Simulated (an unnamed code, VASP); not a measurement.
# MnCuO2 (Crednerite) in two plane-wave programs, part 2 of 2

One calculation is typed for both programs; each brings its own data sets. How far apart do they land? The cell is taken from a series of runs on this material, whose earlier steps may have relaxed, scaled, displaced or heated it; both programs get it as it stands.

VASP 6.6.1 and the unnamed code.

So far: The starting structure; the unnamed code: single point, PBE0.

### 3. VASP: single point, PBE0

Level of this step: PBE0, spin-polarised from an antiferromagnetic start; plane waves and PAW (Mn_pv, Cu, O) (VASP).

The same cell, functional, mesh and smearing now go to VASP, with its own data sets.

Lines of VASP's logs that name or quote its potential files are left out.

The run reads the wave functions of an earlier VASP run, which isn't shown here.

INCAR reads:

```
SYSTEM = MnCuO2
PREC = Accurate
ENCUT = 520
EDIFF = 1E-06
NELM = 100
ISMEAR = -1
SIGMA = 0.05
LREAL = .FALSE.
ALGO = Normal
LHFCALC = .TRUE.
AEXX = 0.25
GGA = PE
LASPH = .TRUE.
NBANDS = 48
ISPIN = 2
MAGMOM = 3.07 -3.07 0 0 0.04 -0.04 -0.04 0.04
LMAXMIX = 4
PRECFOCK = Fast
LORBIT = 11
LWAVE = .FALSE.
LCHARG = .FALSE.
KPAR = 8
NCORE = 2
ISIF = 2
```

POSCAR reads:

```
MnCuO2
1.0
   -2.7650000000      1.4420000000      0.0000000000
   -2.7650000000     -4.3260000000      0.0000000000
   -1.4867050750      0.0000000000      5.7075486880
Mn Cu O
2 2 4
Direct
    0.5000000000      0.5000000000      0.0000000000
    0.0000000000      0.0000000000      0.0000000000
    0.7500000000      0.2500000000      0.5000000000
    0.2500000000      0.7500000000      0.5000000000
    0.8760000000      0.2920000000      0.1430000000
    0.3760000000      0.7920000000      0.1430000000
    0.6240000000      0.2080000000      0.8570000000
    0.1240000000      0.7080000000      0.8570000000
```

KPOINTS reads:

```
Automatic mesh
0
Gamma
6 4 3
0 0 0
```

PAW data sets: Mn_pv, Cu and O (PBE family, release 64).

Command:

```sh
mpirun -np 16 vasp_std
```

Numbers of over 12 decimals in the logs are rounded to 6 here.

What it wrote:

```text
[banner, memory and clock lines left out]
running   16 mpi-ranks, on    1 nodes
 distrk:  each k-point on    2 cores,    8 groups
 distr:  one band on    2 cores,    1 groups

 POSCAR found type information on POSCAR MnCuO
 POSCAR found :  3 types and       8 ions
 LDA part: xc-table for (Slater+PW92), standard interpolation
 found WAVECAR, reading the header
 POSCAR, INCAR and KPOINTS ok, starting setup
 FFT: planning ... GRIDC
 FFT: planning ... GRID_SOFT
 FFT: planning ... GRID
 reading WAVECAR
 the WAVECAR file was read successfully
 initial charge from wavefunction
 entering main loop
       N       E                     dE             d eps       ncg     rms          rms(c)
DAV:   1    -0.746383884446E+02   -0.74638E+02   -0.43831E+00 10056   0.282E+01    0.774E+00
DAV:   2    -0.747234784603E+02   -0.85090E-01   -0.21438E+00 10720   0.283E+01    0.653E+00
DAV:   3    -0.747960442786E+02   -0.72566E-01   -0.35505E-01  9544   0.391E+00    0.421E+00
DAV:   4    -0.747892481545E+02    0.67961E-02   -0.41939E-02 10248   0.539E+00    0.247E+00
DAV:   5    -0.747896538756E+02   -0.40572E-03   -0.12562E-02  9176   0.802E-01    0.148E+00
DAV:   6    -0.747890024963E+02    0.65138E-03   -0.24650E-03 10864   0.104E+00    0.930E-01
DAV:   7    -0.747889110651E+02    0.91431E-04   -0.51503E-04 11272   0.265E-01    0.541E-01
DAV:   8    -0.747888709828E+02    0.40082E-04   -0.11347E-04 10952   0.233E-01    0.313E-01
DAV:   9    -0.747888627872E+02    0.81956E-05   -0.45934E-05  9904   0.555E-02    0.189E-01
DAV:  10    -0.747888615042E+02    0.12830E-05   -0.74131E-06 10288   0.333E-02    0.112E-01
DAV:  11    -0.747888609456E+02    0.55851E-06   -0.15297E-06  5424   0.172E-02
   1 F= -.74788861E+02 E0= -.74788861E+02  d E =-.238598E-11  mag=     0.0000
```

OUTCAR, selected parts (step 3):

```text
ion  position               nearest neighbor table
   1  0.500  0.500  0.000-   5 1.79   8 1.79   7 1.79   6 1.79   8 2.24   5 2.24   2 2.88   2 2.88
                             2 3.12   2 3.12
   2  0.000  0.000  0.000-   6 1.79   7 1.79   5 1.79   8 1.79   7 2.24   6 2.24   1 2.88   1 2.88
                             1 3.12   1 3.12
   3  0.750  0.250  0.500-   5 2.04   7 2.04
   4  0.250  0.750  0.500-   6 2.04   8 2.04
   5  0.876  0.292  0.143-   1 1.79   2 1.79   3 2.04   1 2.24
   6  0.376  0.792  0.143-   2 1.79   1 1.79   4 2.04   2 2.24
   7  0.624  0.208  0.857-   2 1.79   1 1.79   3 2.04   2 2.24
   8  0.124  0.708  0.857-   1 1.79   2 1.79   4 2.04   1 2.24

  LATTYP: Found a triclinic cell.
 ALAT       =     7.5658312086
 B/A-ratio  =     1.7355272192
 C/A-ratio  =     0.4121724688
 COS(alpha) =     0.0023439221
 COS(beta)  =     0.6501130332
 COS(gamma) =     0.7022494225

 Subroutine GETGRP returns: Found  2 space group operations
 (whereof  2 operations were pure point group operations)

The static configuration has the point symmetry S_2 .

 Found     38 irreducible k-points:

   k-points           NKPTS =     38   k-points in BZ     NKDIM =     72   number of bands    NBANDS=     48

   dimension x,y,z NGX =    24 NGY =   40 NGZ =   48
   dimension x,y,z NGXF=    48 NGYF=   80 NGZF=   96

   ENCUT  =  520.0 eV  38.22 Ry    6.18 a.u.   5.80  9.55 10.97*2*pi/ulx,y,z

   NELECT =      72.0000    total number of electrons

 k-points in reciprocal lattice and weights: Automatic mesh
   0.00000000  0.00000000  0.00000000       0.014
   0.16666667 -0.00000000 -0.00000000       0.028
   0.33333333 -0.00000000 -0.00000000       0.028
   0.50000000 -0.00000000 -0.00000000       0.014
   0.00000000  0.25000000 -0.00000000       0.028
   0.16666667  0.25000000 -0.00000000       0.028
   0.33333333  0.25000000 -0.00000000       0.028
   0.50000000  0.25000000 -0.00000000       0.028
  -0.33333333  0.25000000  0.00000000       0.028
[...]
-0.33333333 -0.25000000  0.33333333       0.028
  -0.16666667 -0.25000000  0.33333333       0.028

  exchange ACFDT corr.  =         0.00000000  see jH, gK, PRB 81, 115126

 average (electrostatic) potential at core
       1 -62.7981       2 -62.7981       3 -57.3673       4 -57.3673       5 -63.6853
       6 -63.6853       7 -63.6853       8 -63.6853

 E-fermi :   5.1934

 spin component 1
 k-point     1 :       0.0000    0.0000    0.0000
  band No.  band energies     occupation
    ...
     32       1.5757      1.00000
     33       1.5944      1.00000
     34       1.9109      1.00000
     35       2.9879      1.00000
     36       3.6006      1.00000
     37       6.8951      0.00000
     38       7.9204      0.00000
     39       9.2014      0.00000
     40       9.4661      0.00000
     41       9.9107      0.00000
    ...

 k-point     2 :       0.1667   -0.0000   -0.0000
  band No.  band energies     occupation
    ...
     32       1.6073      1.00000
     33       1.6869      1.00000
     34       2.0128      1.00000
     35       2.8348      1.00000
     36       3.5291      1.00000
     37       7.0973      0.00000
     38       8.4078      0.00000
     39       9.4326      0.00000
     40       9.4913      0.00000
     41       9.8517      0.00000
    ...

 k-point     3 :       0.3333   -0.0000   -0.0000
  band No.  band energies     occupation
    ...
     32       1.7872      1.00000
     33       1.7939      1.00000
     34       2.0717      1.00000
     35       2.7053      1.00000
     36       3.5375      1.00000
     37       7.4974      0.00000
     38       8.9880      0.00000
     39       9.2967      0.00000
     40       9.7251      0.00000
     41       9.7465      0.00000
    ...

 k-point     4 :       0.5000   -0.0000   -0.0000
  band No.  band energies     occupation
    ...
     32       1.7360      1.00000
     33       1.9419      1.00000
     34       2.5538      1.00000
     35       2.6838      1.00000
     36       3.5342      1.00000
     37       8.1634      0.00000
     38       8.3826      0.00000
     39       9.1845      0.00000
     40       9.3423      0.00000
     41       9.7464      0.00000
    ...

 k-point     5 :       0.0000    0.2500   -0.0000
  band No.  band energies     occupation
    ...
     32       1.5389      1.00000
     33       1.6035      1.00000
     34       2.3002      1.00000
     35       2.5025      1.00000
     36       3.8117      1.00000
     37       7.0701      0.00000
     38       7.6803      0.00000
     39       9.2265      0.00000
     40       9.3020      0.00000
     41       9.6470      0.00000
    ...

 k-point     6 :       0.1667    0.2500   -0.0000
  band No.  band energies     occupation
    ...
     32       1.5046      1.00000
     33       1.8277      1.00000
     34       2.0370      1.00000
     35       2.6962      1.00000
     36       3.3642      1.00000
     37       7.2129      0.00000
     38       8.0904      0.00000
     39       9.4144      0.00000
     40       9.5435      0.00000
     41       9.7222      0.00000
    ...

  Total       11.9116177     18.1189583      3.1070111     -0.0917189      0.3526383     -8.1126846
  in kB      209.6579411    318.9141550     54.6869085     -1.6143562      6.2068323   -142.7924224
  external PRESSURE =     194.4196682 kB  Pullay stress =       0.0000000 kB

  energy-cutoff  :      520.00
  volume of cell :       91.03
      direct lattice vectors                 reciprocal lattice vectors
    -2.765000000  1.442000000  0.000000000    -0.271247740  0.173370319 -0.070654744
    -2.765000000 -4.326000000  0.000000000    -0.090415913 -0.173370319 -0.023551581
    -1.486705075  0.000000000  5.707548688     0.000000000  0.000000000  0.175206565

 POSITION                                       TOTAL-FORCE (eV/Angst)
 -----------------------------------------------------------------------------------
     -2.76500     -1.44200      0.00000        -0.000000     -0.000000     -0.000000
      0.00000      0.00000      0.00000         0.000000     -0.000000     -0.000000
     -3.50835      0.00000      2.85377         0.000000     -0.000000     -0.000000
     -3.50835     -2.88400      2.85377         0.000000     -0.000000     -0.000000
     -3.44212     -0.00000      0.81618        -2.608784      0.108552      6.289881
     -3.44212     -2.88400      0.81618        -2.608784      0.108552      6.289881
     -3.57459      0.00000      4.89137         2.608784     -0.108552     -6.289881
     -3.57459     -2.88400      4.89137         2.608784     -0.108552     -6.289881
 -----------------------------------------------------------------------------------
    total drift:                                0.000000     -0.000002     -0.000004

  FREE ENERGIE OF THE ION-ELECTRON SYSTEM (eV)
  ---------------------------------------------------
  free  energy   TOTEN  =       -74.7888609456 eV

  energy  without entropy=      -74.7888609456  energy(sigma->0) =      -74.78886095

 total charge
# of ion       s       p       d       tot
------------------------------------------
    1        0.382   6.488   5.003  11.873
    2        0.382   6.488   5.003  11.873
    3        0.333   0.193   9.312   9.839
    4        0.333   0.193   9.312   9.839
    5        1.573   3.569   0.000   5.142
    6        1.573   3.569   0.000   5.142
    7        1.573   3.569   0.000   5.142
    8        1.573   3.569   0.000   5.142
--------------------------------------------------
tot          7.722  27.639  28.630  63.991

 magnetization (x)
# of ion       s       p       d       tot
------------------------------------------
    1        0.039   0.022   3.546   3.607
    2       -0.039  -0.022  -3.546  -3.607
    3        0.000   0.000   0.000   0.000
    4        0.000   0.000   0.000   0.000
    5        0.006   0.034   0.000   0.040
    6       -0.006  -0.034   0.000  -0.040
    7       -0.006  -0.034   0.000  -0.040
    8        0.006   0.034   0.000   0.040
--------------------------------------------------
tot          0.000   0.000   0.000   0.000

[... 1 further part left out ...]
```

The run ends at a pressure of 19.44 GPa, with forces up to 6.8 eV/Å.

### 4. Side by side

Known differences besides the potentials themselves: exact exchange at q = 0 is treated differently, which shows on coarse meshes; VASP keeps PBE cores, the unnamed code makes them for the functional; the data sets hold 92 valence electrons in the unnamed code (on its default PAW (the set named soft_2) files) and 72 in VASP; the cutoff is 420 eV in the unnamed code and 520 eV in VASP; VASP takes a coarser grid for exact exchange (PRECFOCK = Fast); site moments are counted in spheres of each program's own size. Total energies have different zeros and are not compared.

Compared:

```csv
quantity,unnamed code,VASP,difference
gap on the k mesh (eV),2.886,2.915,-0.030
moment on Mn1 (μB),3.07,3.61,-0.54
moment on Mn2 (μB),-3.07,-3.61,+0.54
```

A gap on the mesh is an upper bound, since the band edges may lie between its points.

### 5. Summary of results

| Property | Result |
| --- | --- |
| difference in gap on the k mesh (single point, PBE0) | -0.030 eV |

The difference in gap on the k mesh is -0.030 eV (single point, PBE0), within the 0.08 eV picked in this series as the mark of a large difference. The data sets hold unlike numbers of valence electrons (92 in the unnamed code and 72 in VASP), so part of the differences may come from the potentials. Such differences can come from data sets, numerical settings and the points named under the comparisons, not from the functional's error against experiment.

[Lines on the potential files, build, host, timing and source positions are cut from VASP's logs without a mark.]

[Logs are printed without paths, hosts, clocks, repeated set-up lines and the standing remarks that a program may print on its own settings, such as how far it seeks lower states.]

[Hosts, paths, dates, database ids (printed as entryN), source tags and the programs' standing remarks are cut or masked in the printed files.]

[VASP runs that did not converge can be left out without a line of their own.]
